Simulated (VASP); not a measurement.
# NbB2 (P6/mmm) in VASP: a series of runs, part 2 of 2

VASP 6.6.1. The steps go on from the part before.

## Step 4: Single point, PBEsol (8.55 Å³/atom)

This run uses another cell than the first one, of 8.55 Å³/atom.

INCAR

```
SYSTEM = NbB2
ALGO = Normal
EDIFF = 1E-7
ENCUT = 520
GGA = PS
ISIF = 2
ISMEAR = 0
LASPH = .TRUE.
LCHARG = .TRUE.
LELF = .TRUE.
LREAL = .FALSE.
LVHAR = .TRUE.
LWAVE = .FALSE.
NBANDS = 16
NELM = 80
PREC = Accurate
SIGMA = 0.1
```

KPOINTS

```
k-points
0
G
  18 18 14
  0 0 0
```

POSCAR

```
NbB2
1.0
    3.0375161123      0.0000000000      0.0000000000
   -1.5187580562      2.6305661177      0.0000000000
    0.0000000000      0.0000000000      3.2111269442
Nb B
1 2
Direct
    0.0000000000      0.0000000000      0.0000000000
    0.3333333333      0.6666666667      0.5000000000
    0.6666666667      0.3333333333      0.5000000000
```

Potentials or basis: VASP PAW PBE potentials, release 64 (Nb_sv, B).

Run with:

```sh
> cat potpaw_PBE.64/Nb_sv/POTCAR potpaw_PBE.64/B/POTCAR > POTCAR
> mpirun -np 1 vasp_std > vasp.out
```

OUTCAR:

```text
SYSTEM = NbB2
   EDIFF = 1E-7
   ENCUT = 520
   GGA = PS
   ISIF = 2
   ISMEAR = 0
   LASPH = .TRUE.
   LREAL = .FALSE.
   NELM = 80
   PREC = Accurate

 ion  position               nearest neighbor table
   1  0.000  0.000  0.000-   2 2.38   3 2.38   2 2.38   3 2.38   3 2.38   3 2.38   2 2.38   2 2.38
                             3 2.38   3 2.38   2 2.38   2 2.38
   2  0.333  0.667  0.500-   3 1.75   3 1.75   3 1.75   1 2.38   1 2.38   1 2.38   1 2.38   1 2.38
                             1 2.38
   3  0.667  0.333  0.500-   2 1.75   2 1.75   2 1.75   1 2.38   1 2.38   1 2.38   1 2.38   1 2.38
                             1 2.38

  LATTYP: Found a hexagonal cell.
 ALAT       =     3.0375161123
 C/A-ratio  =     1.0571555263

  Lattice vectors:

 A1 = (   3.0375161123,   0.0000000000,   0.0000000000)
 A2 = (  -1.5187580562,   2.6305661177,   0.0000000000)
 A3 = (   0.0000000000,   0.0000000000,   3.2111269442)

Analysis of symmetry for initial positions (statically):
=====================================================================
 Subroutine PRICEL returns:
 Original cell was already a primitive cell.

 Routine SETGRP: Setting up the symmetry group for a
 hexagonal supercell.

 Subroutine GETGRP returns: Found 24 space group operations
 (whereof 24 operations were pure point group operations)
 out of a pool of 24 trial point group operations.

The static configuration has the point symmetry D_6h.

Analysis of symmetry for dynamics (positions and initial velocities):
=====================================================================
 Subroutine PRICEL returns:
 Original cell was already a primitive cell.

 Routine SETGRP: Setting up the symmetry group for a
 hexagonal supercell.

 Subroutine GETGRP returns: Found 24 space group operations
 (whereof 24 operations were pure point group operations)
 out of a pool of 24 trial point group operations.

The dynamic configuration has the point symmetry D_6h.

 Subroutine INISYM returns: Found 24 space group operations
 (whereof 24 operations are pure point group operations),
 and found     1 'primitive' translations

----------------------------------------------------------------------------------------

                                     Primitive cell

  volume of cell :      25.6581

  direct lattice vectors                    reciprocal lattice vectors
     3.037516112  0.000000000  0.000000000     0.329216361  0.190073154  0.000000000
    -1.518758056  2.630566118  0.000000000     0.000000000  0.380146309  0.000000000
     0.000000000  0.000000000  3.211126944     0.000000000  0.000000000  0.311417150

  length of vectors
     3.037516112  3.037516112  3.211126944     0.380146309  0.380146309  0.311417150

  position of ions in fractional coordinates (direct lattice)
     0.000000000  0.000000000  0.000000000
     0.333333333  0.666666667  0.500000000
     0.666666667  0.333333333  0.500000000

  ion indices of the primitive-cell ions
   primitive index   ion index
                 1           1
                 2           2
                 3           3

----------------------------------------------------------------------------------------

 KPOINTS: k-points

Automatic generation of k-mesh.
 Grid dimensions read from file:
 generate k-points for:   18   18   14

 Generating k-lattice:

  Cartesian coordinates                     Fractional coordinates (reciprocal lattice)
     0.018289798  0.010559620  0.000000000     0.055555556 -0.000000000  0.000000000
     0.000000000  0.021119239  0.000000000     0.000000000  0.055555556  0.000000000
     0.000000000  0.000000000  0.022244082     0.000000000  0.000000000  0.071428571

  Length of vectors
     0.021119239  0.021119239  0.022244082

  Shift w.r.t. Gamma in fractional coordinates (k-lattice)
     0.000000000  0.000000000  0.000000000

 Subroutine IBZKPT returns following result:
 ===========================================

 Found    296 irreducible k-points:

 Following reciprocal coordinates:
            Coordinates               Weight
  0.000000  0.000000  0.000000      1.000000
  0.055556  0.000000  0.000000      6.000000
  0.111111  0.000000  0.000000      6.000000
  0.166667  0.000000  0.000000      6.000000
  0.222222  0.000000  0.000000      6.000000
  0.277778  0.000000  0.000000      6.000000
[... 16 lines left out ...]
  0.333333  0.111111  0.000000     12.000000
  0.388889  0.111111  0.000000     12.000000
 [... further k-points ...]
   k-points           NKPTS =    296   k-points in BZ     NKDIM =    296   number of bands    NBANDS=     16
   number of dos      NEDOS =    301   number of ions     NIONS =      3
   total plane-waves  NPLWV =  13824
   dimension x,y,z NGX =    24 NGY =   24 NGZ =   24
   dimension x,y,z NGXF=    48 NGYF=   48 NGZF=   48
   ions per type =               1   2
   NGX,Y,Z   is equivalent  to a cutoff of  13.14, 13.14, 12.43 a.u.
   NGXF,Y,Z  is equivalent  to a cutoff of  26.27, 26.27, 24.85 a.u.
 SYSTEM =  NbB2
   PREC   = accura    normal or accurate (medium, high low for compatibility)
   ISTART =      0    job   : 0-new  1-cont  2-samecut
   ICHARG =      2    charge: 1-file 2-atom 10-const
   ISPIN  =      1    spin polarized calculation?
   LNONCOLLINEAR =      F non collinear calculations
   LSORBIT =      F    spin-orbit coupling
   LASPH  =      T    aspherical Exc in radial PAW
   ENCUT  =  520.0 eV  38.22 Ry    6.18 a.u.   5.65  5.65  5.97*2*pi/ulx,y,z
   NELM   =     80;   NELMIN=  2; NELMDL= -5     # of ELM steps
   EDIFF  = 0.1E-06   stopping-criterion for ELM
   LREAL  =      F    real-space projection
   EDIFFG = 0.1E-05   stopping-criterion for IOM
   NSW    =      0    number of steps for IOM
   IBRION =     -1    ionic relax: 0-MD 1-quasi-New 2-CG
   NFREE  =      0    steps in history (QN), initial steepest desc. (CG)
   ISIF   =      2    stress and relaxation
   ISYM   =      2    0-nonsym 1-usesym 2-fastsym
   POTIM  = 0.5000    time-step for ionic-motion
   TEBEG  =    0.0;   TEEND  =   0.0 temperature during run
   PSTRESS=    0.0 pullay stress
   NELECT =      19.0000    total number of electrons
   NUPDOWN=      -1.0000    fix difference up-down
   EMIN   =  10.00;   EMAX   =-10.00  energy-range for DOS
   EFERMI =   0.00;   METHOD = LEGACY
   ISMEAR =     0;   SIGMA  =   0.10  broadening in eV -4-tet -1-fermi 0-gaus
   EFERMI_NEDOS =   21; number of points for ismear=-14 and -15
   IALGO  =     38    algorithm
   IMIX   =      4    mixing-type and parameters
     AMIX     =   0.40;   BMIX     =  1.00
     AMIX_MAG =   1.60;   BMIX_MAG =  1.00
  volume/ion in A,a.u.               =       8.55        57.72
  Fermi-wavevector in a.u.,A,eV,Ry     =   1.481100  2.798872 29.846503  2.193656
  Thomas-Fermi vector in A             =   2.595052
   LORBIT       =      0    0 simple, 1 ext, 2 COOP (PROOUT), +10 PAW based schemes
   GGA     = PS    functional components
   LHFCALC =     F    Hartree Fock is set to
   AEXX    =    0.0000 exact exchange contribution
   IVDW    =     0    specifies the selected vdW correction
   LEPSILON=     F    determine dielectric tensor
   LRPA    =     F    only Hartree local field effects (RPA)
 non-spin polarized calculation
 Gauss-broadening in eV      SIGMA  =   0.10
  energy-cutoff  :      520.00
  volume of cell :       25.66
 maximum number of plane-waves:       719
 NGX is ok and might be reduce to    24
   NGX = 11   NGY = 11   NGZ = 11

 number of electron      19.0000000 magnetization

 Free energy of the ion-electron system (eV)
  ---------------------------------------------------
  ext. energy  EPLUGINS =         0.00000000
  ---------------------------------------------------
  free energy    TOTEN  =       -27.30480592 eV

  energy without entropy =      -27.29882939  energy(sigma->0) =      -27.30181765

 E-fermi :  13.5494     XC(G=0): -13.5481

 val. band max:       13.5487562443   @ k =   0.0556   0.0556   0.2857
 cond. band min:      13.5512499988   @ k =   0.4444   0.1111   0.1429
 fundamental gap:      0.0024937545
 Fermi energy:        13.5493903811

 k-point     1 :       0.0000    0.0000    0.0000
  band No.  band energies     occupation
      1     -42.0481      2.00000
      2     -18.2799      2.00000
      3     -17.7653      2.00000
      4     -17.7653      2.00000
      5      -1.2308      2.00000
      6       8.7943      2.00000
[... 8 lines left out ...]
     15      17.9017      0.00000
     16      18.0621      0.00000
[... 419 lines left out ...]
 k-point    24 :       0.3889    0.1111    0.0000
  band No.  band energies     occupation
      1     -41.9293      2.00000
      2     -18.6485      2.00000
      3     -18.1127      2.00000
      4     -18.0480      2.00000
      5       2.3347      2.00000
      6       4.0602      2.00000
[... 8 lines left out ...]
     15      22.4362      0.00000
     16      22.5732      0.00000

 [... further k-points ...]
[... 5 lines left out ...]
  --------------------------------------------------------------------------------------
  -------------------------------------------------------------------------------------
  Total        3.3702475      3.3702475      3.3039605     -0.0000000     -0.0000000      0.0000000
  in kB      210.4491078    210.4491078    206.3099337     -0.0000000     -0.0000000      0.0000000
  external PRESSURE =     209.0693831 kB  Pullay stress =       0.0000000 kB

 VOLUME and BASIS-vectors are now :
 -----------------------------------------------------------------------------
  energy-cutoff  :      520.00
  volume of cell :       25.66
      direct lattice vectors                 reciprocal lattice vectors
     3.037516112  0.000000000  0.000000000     0.329216361  0.190073154  0.000000000
    -1.518758056  2.630566118  0.000000000     0.000000000  0.380146309  0.000000000
     0.000000000  0.000000000  3.211126944     0.000000000  0.000000000  0.311417150

 POSITION                                       TOTAL-FORCE (eV/Angst)
 -----------------------------------------------------------------------------------
      0.00000      0.00000      0.00000         0.000000      0.000000      0.000000
     -0.00000      1.75371      1.60556        -0.000000      0.000000      0.000000
      1.51876      0.87686      1.60556         0.000000      0.000000      0.000000
 -----------------------------------------------------------------------------------
    total drift:                               -0.000000      0.000000      0.000000

  FREE ENERGIE OF THE ION-ELECTRON SYSTEM (eV)
  ---------------------------------------------------
  free  energy   TOTEN  =       -27.3048059233 eV

  energy  without entropy=      -27.2988293860  energy(sigma->0) =      -27.30181765
```

It took 36 s on 1 thread of Intel Xeon 6975P-C (Granite Rapids), shared host; peak memory 0.23 GiB.

Results:

```yaml
Free_energy: -27.3048 eV
Pressure: 20.9 GPa
Band_gap_on_the_k_mesh: zero (an odd number of electrons rules out a gap without spin polarisation)
```

Caveat: the cell stands under pressure; the PAW data sets were made with another functional, which shifts forces and pressure a little.

## Step 5: Single point, PBEsol (8.83 Å³/atom)

This run uses another cell than the first one, of 8.83 Å³/atom.

INCAR

```
SYSTEM = NbB2
PREC = Accurate
ENCUT = 520
EDIFF = 1E-7
ISMEAR = 0
SIGMA = 0.1
LREAL = .False.
LASPH = .True.
NELM = 80
ALGO = Normal
ISIF = 2
LWAVE = .False.
LCHARG = .True.
GGA = PS
LELF = .True.
LVHAR = .True.
NBANDS = 16
```

KPOINTS

```
Automatic mesh
0
Gamma
  18 18 14
  0 0 0
```

POSCAR

```
NbB2
1.0
    3.0670980403      0.0000000000      0.0000000000
   -1.5335490202      2.6561848188      0.0000000000
    0.0000000000      0.0000000000      3.2499989372
Nb B
1 2
Direct
    0.0000000000      0.0000000000      0.0000000000
    0.3333333333      0.6666666667      0.5000000000
    0.6666666667      0.3333333333      0.5000000000
```

Run with:

```sh
> cat potpaw_PBE.64/Nb_sv/POTCAR potpaw_PBE.64/B/POTCAR > POTCAR
> mpirun -np 1 vasp_std > vasp.out
```

Run time: 37 s. Hardware: 1 thread of Intel Xeon 6975P-C (Granite Rapids), shared host; peak memory 0.23 GiB.

Results (log left out):

- Free energy: -27.3825 eV
- Pressure: 9.6 GPa
- Band gap on the k mesh: zero (an odd number of electrons rules out a gap without spin polarisation)

Stress tensor (GPa, compression positive):
```
9.69 0.00 0.00
0.00 9.69 0.00
0.00 0.00 9.32
```

Levels at points of the mesh, in eV from the Fermi level:
| k point | band 7 | band 8 | band 9 | band 10 | band 11 | band 12 |
| --- | --- | --- | --- | --- | --- | --- |
| (0.00, 0.00, 0.00) | -4.59 | -4.53 | -3.14 | 1.32 | 1.32 | 3.36 |
| (0.50, 0.00, 0.00) | -5.40 | -4.73 | -4.40 | 0.34 | 1.77 | 2.65 |
| (0.00, 0.00, 0.50) | -2.11 | -2.11 | -1.98 | -1.98 | -1.28 | -1.28 |
| (0.50, 0.00, 0.50) | -6.57 | -6.10 | -3.46 | 2.37 | 3.07 | 3.66 |

Caveat: the cell stands under pressure; the PAW data sets were made with another functional, which shifts forces and pressure a little.

## Step 6: Summary

| cell | gap on the mesh (eV) | pressure (GPa) |
| --- | --- | --- |
| a = 2.975, b = 2.975, c = 3.133 Å, angles 90.0, 90.0, 120.0°, 3 atoms | none | 49.5 |
| a = 3.007, b = 3.007, c = 3.172 Å, angles 90.0, 90.0, 120.0°, 3 atoms | none | 34.1 |
| a = 3.038, b = 3.038, c = 3.211 Å, angles 90.0, 90.0, 120.0°, 3 atoms | none | 20.9 |
| a = 3.067, b = 3.067, c = 3.250 Å, angles 90.0, 90.0, 120.0°, 3 atoms | none | 9.6 |

Alike in all rows: task single point; level PBEsol; potentials or basis VASP PAW PBE potentials, release 64 (Nb_sv, B); no spin polarisation; k mesh 18 × 18 × 14; cutoff (eV) 520; smearing gaussian 0.1 eV.

Caveats: the cell stands under pressure; the PAW data sets were made with another functional, which shifts forces and pressure a little.

Total energies depend on the potentials used, so only differences within one code and one set of settings carry meaning.
